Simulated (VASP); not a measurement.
# GaN (P1) in VASP: single point with PBEsol

Aim: the single point of GaN with PBEsol.

Everything below comes from runs of VASP 6.6.1. Logs are shortened: lines on timing, memory, paths and dates and some standing lists are left out, and cuts for length are marked.

**1. The cell of the first run**

The typed cell holds 2 atoms: a = 3.177 Å, b = 3.207 Å, c = 3.310 Å, α = 58.27°, β = 60.11°, γ = 60.66°.

**2. Single point, PBEsol (atoms moved at random and the cell strained at random)**

The input, INCAR:

```
PREC = Accurate
ENCUT = 520
EDIFF = 1E-7
ISMEAR = 0
SIGMA = 0.02
LREAL = False
LASPH = True
NELM = 60
ALGO = Normal
ISIF = 2
LWAVE = False
LCHARG = False
GGA = PS
NBANDS = 16
```

The input, KPOINTS:

```
Automatic mesh
0
Gamma
  10 10 10
```

The input, POSCAR:

```
GaN
1.0
    0.0150308491      2.2737370430      2.2185938831
    2.3311562384      0.0314588685      2.2021658637
    2.3771051158      2.3032579009     -0.0144900089
Ga N
1 1
Direct
    0.0553560978     -0.0152939830     -0.0071865967
    0.6946439022      0.7652939830      0.7571865967
```

Potentials or basis: VASP PAW PBE potentials, release 64 (Ga_d, N).

Started as:

```sh
> cat potpaw_PBE.64/Ga_d/POTCAR potpaw_PBE.64/N/POTCAR > POTCAR
> mpirun -np 1 vasp_std > vasp.out
```

OUTCAR:

```text
PREC = Accurate
   ENCUT = 520
   EDIFF = 1E-7
   ISMEAR = 0
   LREAL = False
   LASPH = True
   NELM = 60
   ISIF = 2
   GGA = PS

 ion  position               nearest neighbor table
   1  0.055  0.985  0.993-   2 1.68   2 2.05   2 2.06   2 2.16
   2  0.695  0.765  0.757-   1 1.68   1 2.05   1 2.06   1 2.16

  LATTYP: Found a triclinic cell.
 ALAT       =     3.1743889807
 B/A-ratio  =     1.3972320246
 C/A-ratio  =     2.2901502313
 COS(alpha) =     0.0036527086
 COS(beta)  =     0.6802771950
 COS(gamma) =     0.6980648767

  Lattice vectors:

 A1 = (  -0.0459488774,  -2.2717990324,   2.2166558726)
 A2 = (  -0.0309180283,   0.0019380106,   4.4352497557)
 A3 = (  -2.4380848423,  -6.8487939763,   0.0125519984)

Analysis of symmetry for initial positions (statically):
=====================================================================
 Subroutine PRICEL returns:
 Original cell was already a primitive cell.

 Routine SETGRP: Setting up the symmetry group for a
 triclinic supercell.

 Subroutine GETGRP returns: Found  1 space group operations
 (whereof  1 operations were pure point group operations)
 out of a pool of  2 trial point group operations.

The static configuration has the point symmetry C_1 .

Analysis of symmetry for dynamics (positions and initial velocities):
=====================================================================
 Subroutine PRICEL returns:
 Original cell was already a primitive cell.

 Routine SETGRP: Setting up the symmetry group for a
 triclinic supercell.

 Subroutine GETGRP returns: Found  1 space group operations
 (whereof  1 operations were pure point group operations)
 out of a pool of  2 trial point group operations.

The dynamic configuration has the point symmetry C_1 .

 Subroutine INISYM returns: Found  1 space group operations
 (whereof  1 operations are pure point group operations),
 and found     1 'primitive' translations

----------------------------------------------------------------------------------------

                                     Primitive cell

  volume of cell :      23.6494

  direct lattice vectors                    reciprocal lattice vectors
     0.015030849  2.273737043  2.218593883    -0.214492599  0.222778087  0.223873879
     2.331156238  0.031458869  2.202165864     0.217466405 -0.223010247  0.227079845
     2.377105116  2.303257901 -0.014490009     0.208773199  0.217290848 -0.224106039

  length of vectors
     3.176832524  3.206994475  3.309960068     0.381780912  0.385474336  0.375533059

  position of ions in fractional coordinates (direct lattice)
     0.055356098  0.984706017  0.992813403
     0.694643902  0.765293983  0.757186597

  ion indices of the primitive-cell ions
   primitive index   ion index
                 1           1
                 2           2

----------------------------------------------------------------------------------------

 KPOINTS: Automatic mesh

Automatic generation of k-mesh.
 Grid dimensions read from file:
 generate k-points for:   10   10   10

 Generating k-lattice:

  Cartesian coordinates                     Fractional coordinates (reciprocal lattice)
    -0.021449260  0.022277809  0.022387388     0.100000000  0.000000000  0.000000000
     0.021746640 -0.022301025  0.022707985     0.000000000  0.100000000  0.000000000
     0.020877320  0.021729085 -0.022410604     0.000000000 -0.000000000  0.100000000

  Length of vectors
     0.038178091  0.038547434  0.037553306

  Shift w.r.t. Gamma in fractional coordinates (k-lattice)
     0.000000000  0.000000000  0.000000000

 Subroutine IBZKPT returns following result:
 ===========================================

 Found    504 irreducible k-points:

 Following reciprocal coordinates:
            Coordinates               Weight
  0.000000  0.000000  0.000000      1.000000
  0.100000  0.000000  0.000000      2.000000
  0.200000  0.000000  0.000000      2.000000
  0.300000  0.000000  0.000000      2.000000
  0.400000  0.000000  0.000000      2.000000
  0.500000  0.000000  0.000000      1.000000
[... 16 lines left out ...]
 -0.400000  0.200000 -0.000000      2.000000
 -0.300000  0.200000 -0.000000      2.000000
 [... further k-points ...]
   k-points           NKPTS =    504   k-points in BZ     NKDIM =    504   number of bands    NBANDS=     16
   number of dos      NEDOS =    301   number of ions     NIONS =      2
   total plane-waves  NPLWV =  16128
   dimension x,y,z NGX =    24 NGY =   24 NGZ =   28
   dimension x,y,z NGXF=    48 NGYF=   48 NGZF=   56
   ions per type =               1   1
   NGX,Y,Z   is equivalent  to a cutoff of  12.56, 12.44, 14.06 a.u.
   NGXF,Y,Z  is equivalent  to a cutoff of  25.12, 24.88, 28.13 a.u.
 SYSTEM =  unknown system
   PREC   = accura    normal or accurate (medium, high low for compatibility)
   ISTART =      0    job   : 0-new  1-cont  2-samecut
   ICHARG =      2    charge: 1-file 2-atom 10-const
   ISPIN  =      1    spin polarized calculation?
   LNONCOLLINEAR =      F non collinear calculations
   LSORBIT =      F    spin-orbit coupling
   LASPH  =      T    aspherical Exc in radial PAW
   ENCUT  =  520.0 eV  38.22 Ry    6.18 a.u.   5.91  5.96  6.15*2*pi/ulx,y,z
   NELM   =     60;   NELMIN=  2; NELMDL= -5     # of ELM steps
   EDIFF  = 0.1E-06   stopping-criterion for ELM
   LREAL  =      F    real-space projection
   EDIFFG = 0.1E-05   stopping-criterion for IOM
   NSW    =      0    number of steps for IOM
   IBRION =     -1    ionic relax: 0-MD 1-quasi-New 2-CG
   NFREE  =      0    steps in history (QN), initial steepest desc. (CG)
   ISIF   =      2    stress and relaxation
   ISYM   =      2    0-nonsym 1-usesym 2-fastsym
   POTIM  = 0.5000    time-step for ionic-motion
   TEBEG  =    0.0;   TEEND  =   0.0 temperature during run
   PSTRESS=    0.0 pullay stress
   NELECT =      18.0000    total number of electrons
   NUPDOWN=      -1.0000    fix difference up-down
   EMIN   =  10.00;   EMAX   =-10.00  energy-range for DOS
   EFERMI =   0.00;   METHOD = LEGACY
   ISMEAR =     0;   SIGMA  =   0.02  broadening in eV -4-tet -1-fermi 0-gaus
   EFERMI_NEDOS =   21; number of points for ismear=-14 and -15
   IALGO  =     38    algorithm
   IMIX   =      4    mixing-type and parameters
     AMIX     =   0.40;   BMIX     =  1.00
     AMIX_MAG =   1.60;   BMIX_MAG =  1.00
  volume/ion in A,a.u.               =      11.82        79.80
  Fermi-wavevector in a.u.,A,eV,Ry     =   1.494718  2.824607 30.397885  2.234182
  Thomas-Fermi vector in A             =   2.606955
   LORBIT       =      0    0 simple, 1 ext, 2 COOP (PROOUT), +10 PAW based schemes
   GGA     = PS    functional components
   LHFCALC =     F    Hartree Fock is set to
   AEXX    =    0.0000 exact exchange contribution
   IVDW    =     0    specifies the selected vdW correction
   LEPSILON=     F    determine dielectric tensor
   LRPA    =     F    only Hartree local field effects (RPA)
 non-spin polarized calculation
 Gauss-broadening in eV      SIGMA  =   0.02
  energy-cutoff  :      520.00
  volume of cell :       23.65
 maximum number of plane-waves:       653
   NGX = 11   NGY = 11   NGZ = 13

 number of electron      18.0000006 magnetization

 Free energy of the ion-electron system (eV)
  ---------------------------------------------------
  ext. energy  EPLUGINS =         0.00000000
  ---------------------------------------------------
  free energy    TOTEN  =       -12.31472026 eV

  energy without entropy =      -12.31472026  energy(sigma->0) =      -12.31472026

 E-fermi :   5.3489     XC(G=0): -11.7161

 val. band max:        5.1476727367   @ k =   0.0000   0.0000   0.0000
 cond. band min:       6.2800981133   @ k =   0.0000   0.0000   0.0000
 fundamental gap:      1.1324253766
 Fermi energy:         5.3489241117

 k-point     1 :       0.0000    0.0000    0.0000
  band No.  band energies     occupation
      1     -11.3227      2.00000
      2      -8.7637      2.00000
      3      -8.7131      2.00000
      4      -8.5817      2.00000
      5      -8.4917      2.00000
      6      -8.4811      2.00000
[... 8 lines left out ...]
     15      21.9775      0.00000
     16      23.2569      0.00000

 k-point     2 :       0.1000    0.0000    0.0000
  band No.  band energies     occupation
      1     -11.2122      2.00000
      2      -8.7454      2.00000
      3      -8.6925      2.00000
      4      -8.5489      2.00000
      5      -8.4940      2.00000
      6      -8.4782      2.00000
[... 8 lines left out ...]
     15      21.9050      0.00000
     16      22.2649      0.00000

 k-point     3 :       0.2000    0.0000    0.0000
  band No.  band energies     occupation
      1     -10.9305      2.00000
      2      -8.6967      2.00000
      3      -8.6437      2.00000
      4      -8.5039      2.00000
      5      -8.4943      2.00000
      6      -8.3690      2.00000
[... 8 lines left out ...]
     15      20.7565      0.00000
     16      21.3916      0.00000

 k-point     4 :       0.3000    0.0000    0.0000
  band No.  band energies     occupation
      1     -10.6199      2.00000
      2      -8.6558      2.00000
      3      -8.6072      2.00000
      4      -8.4767      2.00000
      5      -8.4708      2.00000
      6      -7.9865      2.00000
[... 8 lines left out ...]
     15      20.5891      0.00000
     16      21.4365      0.00000

 k-point     5 :       0.4000    0.0000    0.0000
  band No.  band energies     occupation
      1     -10.4229      2.00000
      2      -8.6466      2.00000
      3      -8.6020      2.00000
      4      -8.4351      2.00000
      5      -8.4271      2.00000
      6      -7.3576      2.00000
[... 8 lines left out ...]
     15      21.7115      0.00000
     16      22.6738      0.00000

 k-point     6 :       0.5000    0.0000    0.0000
  band No.  band energies     occupation
      1     -10.3632      2.00000
      2      -8.6472      2.00000
      3      -8.6037      2.00000
      4      -8.4157      2.00000
      5      -8.4065      2.00000
      6      -6.9590      2.00000
[... 8 lines left out ...]
     15      22.4860      0.00000
     16      23.5269      0.00000

 k-point     7 :      -0.0000    0.1000   -0.0000
  band No.  band energies     occupation
      1     -11.2288      2.00000
      2      -8.7629      2.00000
      3      -8.7167      2.00000
      4      -8.5155      2.00000
      5      -8.4925      2.00000
      6      -8.4702      2.00000
[... 8 lines left out ...]
     15      21.8648      0.00000
     16      22.3549      0.00000

 k-point     8 :       0.1000    0.1000   -0.0000
  band No.  band energies     occupation
      1     -11.1956      2.00000
      2      -8.7560      2.00000
      3      -8.7086      2.00000
      4      -8.5310      2.00000
      5      -8.4867      2.00000
      6      -8.4458      2.00000
[... 8 lines left out ...]
     15      22.7348      0.00000
     16      23.1173      0.00000

 k-point     9 :       0.2000    0.1000    0.0000
  band No.  band energies     occupation
      1     -10.9770      2.00000
      2      -8.7090      2.00000
      3      -8.6685      2.00000
      4      -8.5355      2.00000
      5      -8.4796      2.00000
      6      -8.3374      2.00000
[... 8 lines left out ...]
     15      21.9535      0.00000
     16      23.3510      0.00000
[... 172 lines left out ...]
 k-point    19 :       0.2000    0.2000   -0.0000
  band No.  band energies     occupation
      1     -10.8848      2.00000
      2      -8.7448      2.00000
      3      -8.6482      2.00000
      4      -8.5616      2.00000
      5      -8.4608      2.00000
      6      -8.1624      2.00000
[... 8 lines left out ...]
     15      24.2603      0.00000
     16      24.9067      0.00000

 k-point    20 :       0.3000    0.2000    0.0000
  band No.  band energies     occupation
      1     -10.6623      2.00000
      2      -8.6778      2.00000
      3      -8.6085      2.00000
      4      -8.5740      2.00000
      5      -8.4439      2.00000
      6      -7.8959      2.00000
[... 8 lines left out ...]
     15      23.8409      0.00000
     16      25.7412      0.00000

 k-point    21 :       0.4000    0.2000   -0.0000
  band No.  band energies     occupation
      1     -10.4619      2.00000
      2      -8.6400      2.00000
      3      -8.5914      2.00000
      4      -8.5583      2.00000
      5      -8.4162      2.00000
      6      -7.3848      2.00000
[... 8 lines left out ...]
     15      24.0858      0.00000
     16      25.5285      0.00000

 k-point    22 :       0.5000    0.2000   -0.0000
  band No.  band energies     occupation
      1     -10.3487      2.00000
      2      -8.6358      2.00000
      3      -8.5814      2.00000
      4      -8.5252      2.00000
      5      -8.4087      2.00000
      6      -6.8023      2.00000
[... 8 lines left out ...]
     15      23.8706      0.00000
     16      25.5228      0.00000

 k-point    23 :      -0.4000    0.2000   -0.0000
  band No.  band energies     occupation
      1     -10.3287      2.00000
      2      -8.6353      2.00000
      3      -8.5838      2.00000
      4      -8.4896      2.00000
      5      -8.4415      2.00000
      6      -6.6945      2.00000
[... 8 lines left out ...]
     15      22.3348      0.00000
     16      25.5585      0.00000

 k-point    24 :      -0.3000    0.2000   -0.0000
  band No.  band energies     occupation
      1     -10.4045      2.00000
      2      -8.6374      2.00000
      3      -8.5942      2.00000
      4      -8.4946      2.00000
      5      -8.4723      2.00000
      6      -7.2052      2.00000
[... 8 lines left out ...]
     15      21.2318      0.00000
     16      25.7991      0.00000

 [... further k-points ...]
[... 5 lines left out ...]
  --------------------------------------------------------------------------------------
  -------------------------------------------------------------------------------------
  Total        0.8168439      0.5088618      1.0912164     -2.9445656      2.3301365     -2.4114939
  in kB       55.3388795     34.4739591     73.9268401   -199.4860360    157.8601971   -163.3719315
  external PRESSURE =      54.5798929 kB  Pullay stress =       0.0000000 kB

 VOLUME and BASIS-vectors are now :
 -----------------------------------------------------------------------------
  energy-cutoff  :      520.00
  volume of cell :       23.65
      direct lattice vectors                 reciprocal lattice vectors
     0.015030849  2.273737043  2.218593883    -0.214492599  0.222778087  0.223873879
     2.331156238  0.031458869  2.202165864     0.217466405 -0.223010247  0.227079845
     2.377105116  2.303257901 -0.014490009     0.208773199  0.217290848 -0.224106039

 POSITION                                       TOTAL-FORCE (eV/Angst)
 -----------------------------------------------------------------------------------
      4.65636      2.44355      2.27691         3.775859     -3.741825     -3.634094
      3.59437      3.34751      3.21547        -3.775859      3.741825      3.634094
 -----------------------------------------------------------------------------------
    total drift:                               -0.000222      0.000071     -0.000142

  FREE ENERGIE OF THE ION-ELECTRON SYSTEM (eV)
  ---------------------------------------------------
  free  energy   TOTEN  =       -12.3147202612 eV

  energy  without entropy=      -12.3147202612  energy(sigma->0) =      -12.31472026
```

Wall time 75 s (1 thread of Intel Xeon Platinum 8559C (Emerald Rapids), shared host); peak memory 0.3 GiB.

What came out:

```yaml
Free_energy: -12.3147 eV
Pressure: 5.5 GPa
Largest_force: 6.439 eV/Å
Band_gap_on_the_k_mesh: 1.13 eV
```

Forces in eV/Å, atoms in the order of the input:
```
Ga   3.776 -3.742 -3.634
N   -3.776  3.742  3.634
```

Levels at points of the mesh, in eV from the valence-band top:
```
           k point  band 7  band 8  band 9  band 10  band 11  band 12
(0.00, 0.00, 0.00)   -1.20   -0.14    0.00     1.13     9.24     9.68
(0.50, 0.00, 0.00)   -8.06   -1.48   -1.20     4.38     8.07     9.53
(0.00, 0.50, 0.00)   -6.95   -1.92   -0.69     3.49     7.75     8.12
(0.50, 0.50, 0.00)   -6.12   -3.11   -2.97     2.58     5.38    10.96
(0.00, 0.00, 0.50)   -7.13   -1.86   -0.43     3.87     7.89     8.58
(0.50, 0.00, 0.50)   -6.37   -3.11   -2.66     2.58     5.95    10.75
(0.00, 0.50, 0.50)   -6.81   -2.69   -2.45     2.80     6.13    10.37
(0.50, 0.50, 0.50)   -6.73   -2.07   -0.47     3.65     7.90     8.79
```

Caveat: the cell differs from its parent crystal (atoms moved at random and the cell strained at random); the cell stands under pressure; the PAW data sets were made with another functional, which shifts forces and pressure a little.
